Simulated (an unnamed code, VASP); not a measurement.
**YSe in VASP and in the unnamed code**

```
CELL_PARAMETERS angstrom
0.00000 2.87838 2.87838
2.87838 0.00000 2.87838
2.87838 2.87838 0.00000
ATOMIC_POSITIONS crystal
Y 0.50000 0.50000 0.50000
Se 0.00000 0.00000 0.00000
```

Alike in both runs: task single point; functional PBE; k mesh 15 × 15 × 15; occupations fermi-dirac, width 0.03 eV; no spin polarisation.

```csv
,VASP,unnamed code
version,VASP 6.6.1,unnamed code
potentials or method,"VASP PAW PBE potentials, release 64 (Y_sv, Se), cutoff 520 eV","all-electron LAPW, scalar-relativistic"
```

|  | VASP | unnamed code | unnamed code less VASP |
| --- | --- | --- | --- |
| pressure (GPa) | 0.6 | 0.5 | -0.03 |

The unnamed code ran all-electron here, so the differences hold the error of VASP's frozen core and of both bases.
